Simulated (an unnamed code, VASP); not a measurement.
# ZrO2 in two plane-wave programs

Wanted: the spread between two codes on one cell, functional and k mesh. Of the first pair: The structure shown is the start of the unnamed-code relaxation below; VASP solves that cell, so the two are compared at the walk's first step.

Method: plane waves, with VASP 6.6.1 beside it; LDA, in the unnamed code.

## Step 1: Starting point

The structure is tetragonal, space group P4_2/nmc (No. 137). Conventional cell: a = 3.514 Å, b = 3.514 Å, c = 5.031 Å, α = 90.00°, β = 90.00°, γ = 90.00°. Nearest to O lie 4 Zr at 2.05 to 2.28 Å. Nearest to Zr lie 8 O at 2.05 to 2.28 Å. Farther neighbours and most contacts between anions are not listed.

## Step 2: unnamed code: relaxation, LDA

The unnamed code runs on its PAW soft_1 files.

The two programs are compared at the cell with which this relaxation starts, whose forces are those of its first step.

input.yaml

```yaml
crystal:
  lattice:
    - [3.5138666864, 0.0, 0.0]
    - [0.0, 3.5138666864, 0.0]
    - [0.0, 0.0, 5.0314517765]
  atoms:
    - { symbol: O, position: [0.0, 0.5, 0.211427193] }
    - { symbol: O, position: [0.0, 0.5, 0.711427193] }
    - { symbol: O, position: [0.5, 0.0, 0.288572807] }
    - { symbol: O, position: [0.5, 0.0, 0.788572807] }
    - { symbol: Zr, position: [0.0, 0.0, 0.0] }
    - { symbol: Zr, position: [0.5, 0.5, 0.5] }
kpoints:
  mp_grid: { grid: [8, 8, 6] }
hamiltonian:
  xc: lda
  pseudopotentials: { kind: paw, paw: { folder: soft_1 }, xc_functional: pbe }
scf:
  occupations: { method: fixed }
output:
  forces: true
  stress: true
  eigenvalues: true
relax:
  adjacent_minimum: "off"
  f_tol: 0.001
  max_steps: 60
  cell: { stress_tol: 0.01, fix: [volume] }
```

The run is started by

```sh
> dft run input.yaml --threads 8 --pin off --max-ram 16384MiB --backend cpu --events-out ev --progress --plain --runs-dir out
```

Numbers of over 12 decimals in the logs are rounded to 6 here.

The log of the run:

```text
Engine: dft, aarch64-unknown-linux-gnu
Pseudopotentials: kind: paw
Pseudopotential: O, paw, valence charge 6, recommended cutoff 420 eV (normal), soft_1/O.paw
Pseudopotential: Zr, paw, valence charge 12, recommended cutoff 420 eV (normal), soft_1/Zr.paw
Functional definition: SPW92
  exchange = slater_x
  correlation = pw_c
Crystal: 6 atoms, lattice volume = 62.125 Å³
Basis set: ecut = 420 eV, 1213 PW (Γ)
Bands: 30, of which v1, the nominal top of the filled ones, is band 24 counted from 1 (23 counted from 0)
Symmetry: 16 space group operations
Space group: P42/nmc (ITA 137), of the structure as read, at distance tolerance 4.0e-5 Å
k-points: 60 of 384
Non-local potential: O, projectors of the file, l = 0: 2, l = 1: 2, l = 2: 1
Non-local potential: Zr, projectors of the file, l = 0: 3, l = 1: 2, l = 2: 2, l = 3: 1
PAW form: soft (Blöchl's): semilocal exchange-correlation on the pseudo side does not see the compensation charge
PAW frozen core: O, regenerated for the run's functional, and the local potential with it (the file was generated under x = pbe(κ = 0.804, μ = 0.219515), c = pbe(β = 0.066725))
PAW frozen core: Zr, regenerated for the run's functional, and the local potential with it (the file was generated under x = pbe(κ = 0.804, μ = 0.219515), c = pbe(β = 0.066725))
PAW one-centre angular grid: O, 110 points (default); XC on 64 Gauss nodes
PAW one-centre angular grid: Zr, 590 points (default); XC on 64 Gauss nodes
Initial density: superposition of atomic densities (chi_scale 0.1, normalization cell, long waves kept (reshape's long-wave potential 0.00 eV rms))
Initial wavefunctions: pseudopotential atomic-orbital guess
Functional: x = slater, c = lda
SCF iter   1: F=—  HF=-10387.601285 eV  |F-HF|=—  |Δ(HF+E_count)|=         —  Δρ=6.03e-2  dr2=2.02e0  ethr=3.10e-3  ⟨swp⟩=4.1  Hψ=6725  notcnv=0  defer=134
preconditioner: auto → Resta (q_TF=auto, 2.613 Å⁻¹)  ε∞=4.3  [insulator: Δε(μ)=4.330 eV  Ē_g=17.260 eV  n_scr=20 (ndim 8)  ℏωp=31.3 eV  f_vac=0.000  ε∞_Penn≈4.3]
SCF iter   2: F=—  HF=-10387.304225 eV  |F-HF|=—  |Δ(HF+E_count)|=   2.97e-1  Δρ=3.38e-2  dr2=5.36e-1  ethr=3.10e-3  ⟨swp⟩=2.6  Hψ=3193  notcnv=0  defer=198
SCF iter   3: F=—  HF=-10387.204843 eV  |F-HF|=—  |Δ(HF+E_count)|=   9.94e-2  Δρ=1.39e-2  dr2=1.41e-1  ethr=1.12e-3  ⟨swp⟩=2.1  Hψ=2635  notcnv=0  defer=182
SCF iter   4: F=—  HF=-10387.173747 eV  |F-HF|=—  |Δ(HF+E_count)|=   3.11e-2  Δρ=3.29e-3  dr2=5.41e-3  ethr=2.93e-4  ⟨swp⟩=2.0  Hψ=2759  notcnv=0  defer=238
SCF iter   5: F=—  HF=-10387.174480 eV  |F-HF|=—  |Δ(HF+E_count)|=   7.34e-4  Δρ=4.33e-4  dr2=1.16e-4  ethr=1.13e-5  ⟨swp⟩=2.4  Hψ=2313  notcnv=0  defer=240
SCF iter   6: F=—  HF=-10387.174531 eV  |F-HF|=—  |Δ(HF+E_count)|=   5.03e-5  Δρ=8.39e-5  dr2=2.19e-6  ethr=2.41e-7  ⟨swp⟩=2.4  Hψ=3120  notcnv=0  defer=124
SCF iter   7: F=—  HF=-10387.174532 eV  |F-HF|=—  |Δ(HF+E_count)|=   7.68e-7  Δρ=1.05e-5  dr2=3.77e-8  ethr=2.08e-10  ⟨swp⟩=9.4  Hψ=10139  notcnv=0
SCF iter   8: F=-10387.174532 eV  HF=-10387.174532 eV  |F-HF|=2.07e-10  |Δ(HF+E_count)|=   2.08e-8  Δρ=1.27e-6  dr2=4.55e-10  ethr=7.85e-11  ⟨swp⟩=2.0  Hψ=6096  notcnv=0
SCF 1 converged in 8 iterations: F = -10387.174532 eV  dr2 = 4.55e-10
  greatest PAW one-centre occupation: 0.994 electrons in one spin orbital (limit 2), on the Zr atom at site 5 (counted from 0), in its partial waves of l = 0
relax step   1: F+E_penalty+E_count = -10387.17453154 eV  Δ(F+E_penalty+E_count) = +0.000e0 eV  max|allowed force component| = 8.860e-2 eV/Å  Δτ_max = 0.0000 Å  P = +10.467 GPa  Ω = 62.125 Å³  fix = [volume]  reactions: volume +10.467 GPa  (8 SCF iters, dr2 threshold 1.00e-7 eV, accepted)
[...]
relax step   7: F+E_penalty+E_count = -10387.17898293 eV  Δ(F+E_penalty+E_count) = +4.275e-5 eV  max|allowed force component| = 1.002e-4 eV/Å  Δτ_max = 0.0000 Å  P = +9.354 GPa  Ω = 62.125 Å³  fix = [volume]  reactions: volume +9.354 GPa  stress off target by 1.89e-2 GPa on what of the cell is left free  SCF on the basis re-selected at this cell (its energy is not comparable with the rows above)  (5 SCF iters)
[...]
relax step   8: F+E_penalty+E_count = -10387.17898327 eV  Δ(F+E_penalty+E_count) = -3.411e-7 eV  max|allowed force component| = 1.481e-5 eV/Å  Δτ_max = 0.0001 Å  P = +9.350 GPa  Ω = 62.125 Å³  energy of the carried Pulay correction = +5.276e-8 eV  fix = [volume]  reactions: volume +9.350 GPa  (4 SCF iters, dr2 threshold 8.95e-10 eV, accepted)
[...]
relax step   9: F+E_penalty+E_count = -10387.17900981 eV  Δ(F+E_penalty+E_count) = -2.654e-5 eV  max|allowed force component| = 1.113e-5 eV/Å  Δτ_max = 0.0000 Å  P = +9.350 GPa  Ω = 62.125 Å³  fix = [volume]  reactions: volume +9.350 GPa  stress off target by 8.06e-4 GPa on what of the cell is left free  SCF on the basis re-selected at this cell (its energy is not comparable with the rows above)  (5 SCF iters)
basis re-selected at this cell: Δ(F+E_penalty+E_count) = -2.654e-5 eV, ΔP = +0.000 GPa vs the last step (what re-selecting the basis moved, of the pressure what is left beyond the Pulay correction that the steps carried, after the strain that the cell walked since its last selection, with what the two solves' SCF thresholds leave and, on support functions, any second-order correction that the steps lacked; it is no m [...]
SCF converged after 5 iterations
Free energy (F): -10387.179010 eV
Harris-Foulkes:  -10387.179010 eV  (|F-HF|=3.64e-12)
Internal energy: -10387.179010 eV  (E = F + TS)
E sigma→0 (E₀):  -10387.179010 eV
Fermi energy:    12.271356 eV
--- Per-component energies (eV) ---
  E_band       = -92.164434
  E_kinetic    = 1318.562575
  E_local      = -2150.948389  (includes V_loc(G=0)·N_el)
  E_nonlocal   = 370.321787
  E_hartree    = 739.319651
  E_xc         = -595.770974
  E_vxc        = -736.195138  (∫ρ·V_xc dr)
  E_paw        = -6324.881314  (= ΣΔE_a)
  E_vpaw       = -372.547644  (= ΣTr[D̂ρ^β])
  E_aug_tail   = 0.003093  (compensation charges beyond the density's cutoff)
  E_ewald      = -3744.913925
  E_core_change = 1.128486  (= ΣΔE_core)
  E_smearing   = -0.000000  (= −TS)
  E_closure    = 0.000000  (closes the sum)
  Σ components = -10387.179010   (vs F -10387.179010, Δ=0.00e0)
--- Forces (eV/Å), atoms counted from 1 ---
  atom   1  O      0.00000000     0.00000000    -0.00001113
  atom   2  O      0.00000000     0.00000000    -0.00001113
  atom   3  O      0.00000000     0.00000000     0.00001113
  atom   4  O      0.00000000     0.00000000     0.00001113
  atom   5  Zr     0.00000000     0.00000000    -0.00000000
  atom   6  Zr     0.00000000     0.00000000     0.00000000
  max |Σ_I F_I| component: 6.94e-18 eV/Å
--- Stress (GPa, compression-positive) ---
        9.350101       0.000000       0.000000
        0.000000       9.350101       0.000000
        0.000000       0.000000       9.348892
  P = ⅓ Tr σ = 9.3497 GPa (93.497 kbar)
--- Band table (eV; the first three rows and the last of 60) ---
  k-point 0: bands = [... 20 lower, 11.9978, 12.0459, 12.0459, 12.0803, 16.2021, 16.7113, 16.9321, 17.7221, ... 2 higher]
  k-point 1: bands = [... 20 lower, 11.3132, 11.7349, 12.0734, 12.0734, 16.2859, 16.8338, 17.0788, 17.5958, ... 2 higher]
  k-point 2: bands = [... 20 lower, 11.6814, 11.6814, 12.1241, 12.1241, 16.5250, 17.1240, 17.2739, 17.3219, ... 2 higher]
  k-point 59: bands = [... 20 lower, 10.9260, 10.9260, 12.2714, 12.2714, 17.5831, 17.5831, 17.6927, 17.6927, ... 2 higher]
--- Relaxed structure (7 steps of the walk, 7 accepted, 2 SCFs on fresh bases) ---
  F+E_penalty+E_count = -10387.17900981 eV   max|allowed force component| = 1.113e-5 eV/Å   (the final SCF, on the basis selected at the relaxed cell)
  cell:  # Å, volume = 62.1246 Å³
    - [3.517790, 0, 0.0]
    - [0, 3.517790, 0.0]
    - [0.0, 0.0, 5.020235]
  atoms:
    - { symbol: O, position: [0, 0.5, 0.216564] }
    - { symbol: O, position: [0, 0.5, 0.716564] }
    - { symbol: O, position: [0.5, 0, 0.283436] }
    - { symbol: O, position: [0.5, 0, 0.783436] }
    - { symbol: Zr, position: [0, 0, 1.2076136162826338e-19] }
    - { symbol: Zr, position: [0.5, 0.5, 0.5] }
```

The job ended after 8.2 s (8 threads of Arm Neoverse V1, shared host; peak memory 0.47 GiB).

## Step 3: VASP: single point, LDA, start cell, pair 1

The same cell, functional (in two slightly different forms) and mesh now go to VASP, with its own data sets.

Lines of VASP's logs that name or quote its potential files are left out.

INCAR

```
SYSTEM = ZrO2
PREC = Accurate
ENCUT = 520
EDIFF = 1E-06
NELM = 120
ISMEAR = 0
SIGMA = 0.01
LREAL = .FALSE.
ALGO = Normal
GGA = CA
NBANDS = 30
LASPH = .TRUE.
LORBIT = 11
LWAVE = .FALSE.
LCHARG = .FALSE.
ISIF = 2
GGA_COMPAT = .FALSE.
EFERMI = MIDGAP
KPAR = 2
```

POSCAR

```
ZrO2
1.0
    3.5138670000      0.0000000000      0.0000000000
    0.0000000000      3.5138670000      0.0000000000
    0.0000000000      0.0000000000      5.0314520000
O Zr
4 2
Direct
    0.0000000000      0.4999998577      0.2114272381
    0.0000000000      0.4999998577      0.7114272381
    0.4999998577      0.0000000000      0.2885727619
    0.4999998577      0.0000000000      0.7885727619
    0.0000000000      0.0000000000      0.0000000000
    0.4999998577      0.4999998577      0.5000000000
```

KPOINTS

```
Automatic mesh
0
Gamma
8 8 6
0 0 0
```

Potentials, in the order of the species: O and Zr_sv (LDA family, release 64).

The run is started by

```sh
> mpirun -np 2 vasp_std
```

The log of the run:

```text
[banner, memory and clock lines left out]
running    2 mpi-ranks, on    1 nodes
 distrk:  each k-point on    1 cores,    2 groups
 distr:  one band on    1 cores,    1 groups

 POSCAR found type information on POSCAR O Zr
 POSCAR found :  2 types and       6 ions
 LDA part: xc-table for (Slater(with rela. corr.)+CA(PZ))
 , standard interpolation
 POSCAR, INCAR and KPOINTS ok, starting setup
 FFT: planning ... GRIDC
 FFT: planning ... GRID_SOFT
 FFT: planning ... GRID
 WAVECAR not read
 entering main loop
       N       E                     dE             d eps       ncg     rms          rms(c)
DAV:   1     0.439698599731E+03    0.43970E+03   -0.27900E+04  3600   0.166E+03
DAV:   2    -0.453720607982E+02   -0.48507E+03   -0.46794E+03  4644   0.444E+02
DAV:   3    -0.731677286424E+02   -0.27796E+02   -0.27669E+02  5304   0.102E+02
DAV:   4    -0.745249554752E+02   -0.13572E+01   -0.13557E+01  5192   0.181E+01
DAV:   5    -0.745494445191E+02   -0.24489E-01   -0.24487E-01  4712   0.248E+00    0.420E+01
DAV:   6    -0.628146750823E+02    0.11735E+02   -0.60246E+01  4254   0.500E+01    0.183E+01
DAV:   7    -0.628006553555E+02    0.14020E-01   -0.40332E+00  5104   0.118E+01    0.102E+01
DAV:   8    -0.627333621398E+02    0.67293E-01   -0.38207E-01  4354   0.447E+00    0.828E-01
DAV:   9    -0.627251750936E+02    0.81870E-02   -0.93588E-02  4564   0.164E+00    0.491E-01
DAV:  10    -0.627244282197E+02    0.74687E-03   -0.17597E-02  4230   0.102E+00    0.295E-01
DAV:  11    -0.627243359026E+02    0.92317E-04   -0.24087E-03  4256   0.374E-01    0.119E-01
DAV:  12    -0.627242717610E+02    0.64142E-04   -0.27537E-04  4166   0.117E-01    0.181E-02
DAV:  13    -0.627242731396E+02   -0.13785E-05   -0.24265E-05  5080   0.325E-02    0.895E-03
DAV:  14    -0.627242731321E+02    0.74861E-08   -0.28933E-07  2556   0.386E-03
   1 F= -.62724273E+02 E0= -.62724273E+02  d E =0.000000E+00
```

OUTCAR, selected parts (step 3):

```text
ion  position               nearest neighbor table
   1  0.000  0.500  0.211-   5 2.05   5 2.05   6 2.28   6 2.28
   2  0.000  0.500  0.711-   6 2.05   6 2.05   5 2.28   5 2.28
   3  0.500  0.000  0.289-   6 2.05   6 2.05   5 2.28   5 2.28
   4  0.500  0.000  0.789-   5 2.05   5 2.05   6 2.28   6 2.28
   5  0.000  0.000  0.000-   1 2.05   4 2.05   1 2.05   4 2.05   3 2.28   2 2.28   3 2.28   2 2.28
                             6 3.54   6 3.54   6 3.54   6 3.54   6 3.54   6 3.54   6 3.54   6 3.54
   6  0.500  0.500  0.500-   2 2.05   3 2.05   2 2.05   3 2.05   1 2.28   4 2.28   1 2.28   4 2.28
                             5 3.54   5 3.54   5 3.54   5 3.54   5 3.54   5 3.54   5 3.54   5 3.54

  LATTYP: Found a simple tetragonal cell.
 ALAT       =     3.5138670000
 C/A-ratio  =     1.4318845875

 Subroutine GETGRP returns: Found 16 space group operations
 (whereof  8 operations were pure point group operations)

The static configuration has the point symmetry D_2d.
 The point group associated with its full space group is D_4h.

 Found     60 irreducible k-points:

   k-points           NKPTS =     60   k-points in BZ     NKDIM =     60   number of bands    NBANDS=     30

   dimension x,y,z NGX =    28 NGY =   28 NGZ =   40
   dimension x,y,z NGXF=    56 NGYF=   56 NGZF=   80

   ENCUT  =  520.0 eV  38.22 Ry    6.18 a.u.   6.53  6.53  9.36*2*pi/ulx,y,z

   NELECT =      48.0000    total number of electrons

 k-points in reciprocal lattice and weights: Automatic mesh
   0.00000000  0.00000000  0.00000000       0.003
   0.12500000  0.00000000  0.00000000       0.010
   0.25000000  0.00000000  0.00000000       0.010
   0.37500000  0.00000000  0.00000000       0.010
   0.50000000  0.00000000  0.00000000       0.005
   0.12500000  0.12500000  0.00000000       0.010
   0.25000000  0.12500000  0.00000000       0.021
   0.37500000  0.12500000  0.00000000       0.021
   0.50000000  0.12500000  0.00000000       0.010
[...]
0.50000000  0.37500000  0.50000000       0.010
   0.50000000  0.50000000  0.50000000       0.003

 average (electrostatic) potential at core
       1 -67.1492       2 -67.1491       3 -67.1491       4 -67.1492       5 -74.5100
       6 -74.5100

 E-fermi :   9.1076

 k-point     1 :       0.0000    0.0000    0.0000
  band No.  band energies     occupation
    ...
     20       5.7984      2.00000
     21       6.7071      2.00000
     22       6.9183      2.00000
     23       6.9183      2.00000
     24       6.9598      2.00000
     25      11.1071      0.00000
     26      11.6478      0.00000
     27      12.0329      0.00000
     28      12.6249      0.00000
     29      14.2137      0.00000
    ...

 k-point     2 :       0.1250    0.0000    0.0000
  band No.  band energies     occupation
    ...
     20       5.7967      2.00000
     21       6.4726      2.00000
     22       6.5766      2.00000
     23       6.9635      2.00000
     24       6.9992      2.00000
     25      11.4248      0.00000
     26      11.7818      0.00000
     27      12.0046      0.00000
     28      12.6363      0.00000
     29      14.2878      0.00000
    ...

 k-point     3 :       0.2500    0.0000    0.0000
  band No.  band energies     occupation
    ...
     20       5.4844      2.00000
     21       5.8738      2.00000
     22       6.3353      2.00000
     23       6.9168      2.00000
     24       7.0626      2.00000
     25      11.8891      0.00000
     26      11.8892      0.00000
     27      12.0267      0.00000
     28      12.6710      0.00000
     29      14.5841      0.00000
    ...

  Total        4.5494995      4.5494995      4.3191116      0.0000000      0.0000000      0.0000000
  in kB      117.3303127    117.3303127    111.3886751      0.0000000      0.0000000      0.0000000
  external PRESSURE =     115.3497669 kB  Pullay stress =       0.0000000 kB

  energy-cutoff  :      520.00
  volume of cell :       62.12
      direct lattice vectors                 reciprocal lattice vectors
     3.513867000  0.000000000  0.000000000     0.284586753  0.000000000  0.000000000
     0.000000000  3.513867000  0.000000000     0.000000000  0.284586753  0.000000000
     0.000000000  0.000000000  5.031452000     0.000000000  0.000000000  0.198749784

 POSITION                                       TOTAL-FORCE (eV/Angst)
 -----------------------------------------------------------------------------------
      0.00000      1.75693      1.06379         0.000000      0.000000      0.127290
      0.00000      1.75693      3.57951        -0.000000      0.000000      0.127290
      1.75693      0.00000      1.45194         0.000000      0.000000     -0.127290
      1.75693      0.00000      3.96767         0.000000      0.000000     -0.127290
      0.00000      0.00000      0.00000         0.000000      0.000000      0.000000
      1.75693      1.75693      2.51573        -0.000000      0.000000      0.000000
 -----------------------------------------------------------------------------------
    total drift:                                0.001889      0.001889     -0.000000

  FREE ENERGIE OF THE ION-ELECTRON SYSTEM (eV)
  ---------------------------------------------------
  free  energy   TOTEN  =       -62.7242731321 eV

  energy  without entropy=      -62.7242731321  energy(sigma->0) =      -62.72427313

 total charge
# of ion       s       p       d       tot
------------------------------------------
    1        1.558   3.557   0.000   5.115
    2        1.558   3.557   0.000   5.115
    3        1.558   3.557   0.000   5.115
    4        1.558   3.557   0.000   5.115
    5        2.193   6.075   1.478   9.746
    6        2.193   6.075   1.478   9.746
--------------------------------------------------
tot         10.618  26.379   2.955  39.952

[... 3 further parts left out ...]
```

The run ends at a pressure of 11.53 GPa, with forces up to 0.13 eV/Å.

## Step 4: Differences

Known differences besides the potentials themselves: the two LDA forms differ slightly; fixed occupations in the unnamed code, narrow Gaussian smearing in VASP; the cutoff is 420 eV in the unnamed code and 520 eV in VASP; VASP's log shows a relativistic correction to its local exchange, the unnamed code's none. Total energies have different zeros and are not compared.

Forces (eV/Å; atoms numbered as in POSCAR):

```csv
atom,"unnamed code x, y, z","VASP x, y, z"
O1,"0.000, 0.000, 0.089","0.000, 0.000, 0.127"
O2,"0.000, 0.000, 0.089","0.000, 0.000, 0.127"
O3,"0.000, 0.000, -0.089","0.000, 0.000, -0.127"
O4,"0.000, 0.000, -0.089","0.000, 0.000, -0.127"
Zr5,"0.000, 0.000, 0.000","0.000, 0.000, 0.000"
Zr6,"0.000, 0.000, 0.000","0.000, 0.000, 0.000"
```

The forces differ by 18 meV/Å r.m.s., which is 30.4 % of the r.m.s. force of 0.060 eV/Å (both taken over all components).

## Step 5: unnamed code: relaxation, LDA

This run makes the geometry at which the two programs are then compared.

The structure compared here is the end of the unnamed-code relaxation.

This is the run of step 2 again, met here at its other cell.

(Continued in part 2 of 2.)

[Lines on the potential files, build, host, timing and source positions are cut from VASP's logs without a mark.]

[Logs are printed without paths, hosts, clocks, repeated set-up lines and the standing remarks that a program may print on its own settings, such as how far it seeks lower states.]

[Hosts, paths, dates, database ids (printed as entryN), source tags and the programs' standing remarks are cut or masked in the printed files.]

[VASP runs that did not converge can be left out without a line of their own.]
